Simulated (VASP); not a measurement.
An input for VASP 6.6.1 (ThSb2):

run.py

```python
from ase.calculators.vasp import Vasp
from ase.eos import EquationOfState
from ase.io import Trajectory
from ase.io import read
from ase.units import GPa

atoms = read('ThSb2.cif', primitive_cell=True, subtrans_included=False)
calc = Vasp(
    directory='calc',
    pp='PBE',
    setups='materialsproject',
    prec='Accurate',
    encut=520,
    ediff=1e-07,
    ismear=0,
    sigma=0.05,
    lreal=False,
    lasph=True,
    nelm=80,
    algo='Normal',
    isif=2,
    lwave=False,
    lcharg=False,
    gga='91',
    ivdw=11,
    kpts=[6, 6, 3],
    gamma=True,
)
atoms.calc = calc
cell = atoms.cell.copy()
volumes, energies = [], []
traj = Trajectory('eos.traj', 'w')
for x in [0.96, 0.98, 1.0, 1.02, 1.04, 1.06]:
    atoms.set_cell(cell * x ** (1 / 3), scale_atoms=True)
    volumes.append(atoms.get_volume())
    energies.append(atoms.get_potential_energy())
    traj.write(atoms)
    print(f'{x:5.2f} {volumes[-1]:12.5f} {energies[-1]:14.6f}')

v0, e0, B = EquationOfState(volumes, energies, eos='murnaghan').fit()
print(f'V0 = {v0:.4f} A^3, E0 = {e0:.6f} eV, B = {B / GPa:.2f} GPa')
```

Contents of ThSb2.cif:

```cif
data_ThSb2
_cell_length_a 4.35300000
_cell_length_b 4.35300000
_cell_length_c 9.17200000
_cell_angle_alpha 90.00000000
_cell_angle_beta 90.00000000
_cell_angle_gamma 90.00000000
_space_group_name_H-M_alt 'P4/nmm'
_space_group_name_Hall 'P 4ab 2ab -1ab'
_space_group_IT_number 129
loop_
_space_group_symop_operation_xyz
'x,y,z'
'-y+1/2,x+1/2,z'
'-x,-y,z'
'y+1/2,-x+1/2,z'
'x+1/2,-y+1/2,-z'
'-y,-x,-z'
'-x+1/2,y+1/2,-z'
'y,x,-z'
'-x+1/2,-y+1/2,-z'
'y,-x,-z'
'x+1/2,y+1/2,-z'
'-y,x,-z'
'-x,y,z'
'y+1/2,x+1/2,z'
'x,-y,z'
'-y+1/2,-x+1/2,z'
loop_
_atom_site_label
_atom_site_type_symbol
_atom_site_symmetry_multiplicity
_atom_site_Wyckoff_symbol
_atom_site_fract_x
_atom_site_fract_y
_atom_site_fract_z
_atom_site_occupancy
Th1 Th 2 c 0.5000000000 0.0000000000 0.7250000000 1
Sb1 Sb 2 c 0.5000000000 0.0000000000 0.3630000000 1
Sb2 Sb 2 a 0.5000000000 0.5000000000 0.0000000000 1
```

Potentials or basis: VASP PAW PBE potentials, release 64 (Th, Sb).

Run with:

```console
$ python run.py
```

Problem. What does the program do with it?

Solution. The run stopped without a result. It printed:

Output:

```text
Traceback (most recent call last):
  ...
ase.calculators.calculator.CalculationFailed: vasp in <dir> returned an error: 1 stderr is in vasp.out
```

OUTCAR:

```text
ENCUT = 520.000000
   EDIFF = 1.00e-07
   GGA = 91
   PREC = Accurate
   ISIF = 2
   ISMEAR = 0
   NELM = 80
   IVDW = 11
   LASPH = .TRUE.
   LREAL = .FALSE.
```

Among its messages:

```text
Unsupported xc functional, please specify VDW_S6, VDW_S8, VDW_SR and VDW_SR8 in the INCAR file. ---->  I REFUSE TO CONTINUE WITH THIS SICK JOB ... BYE!!! <----
```

Time and hardware: the PW91+D3 equation of state behind this (6 atoms in its input) lasted 3.5 s of wall time on one MPI rank of Intel Xeon Platinum 8488C (Sapphire Rapids). The host was shared, so the time is rough.
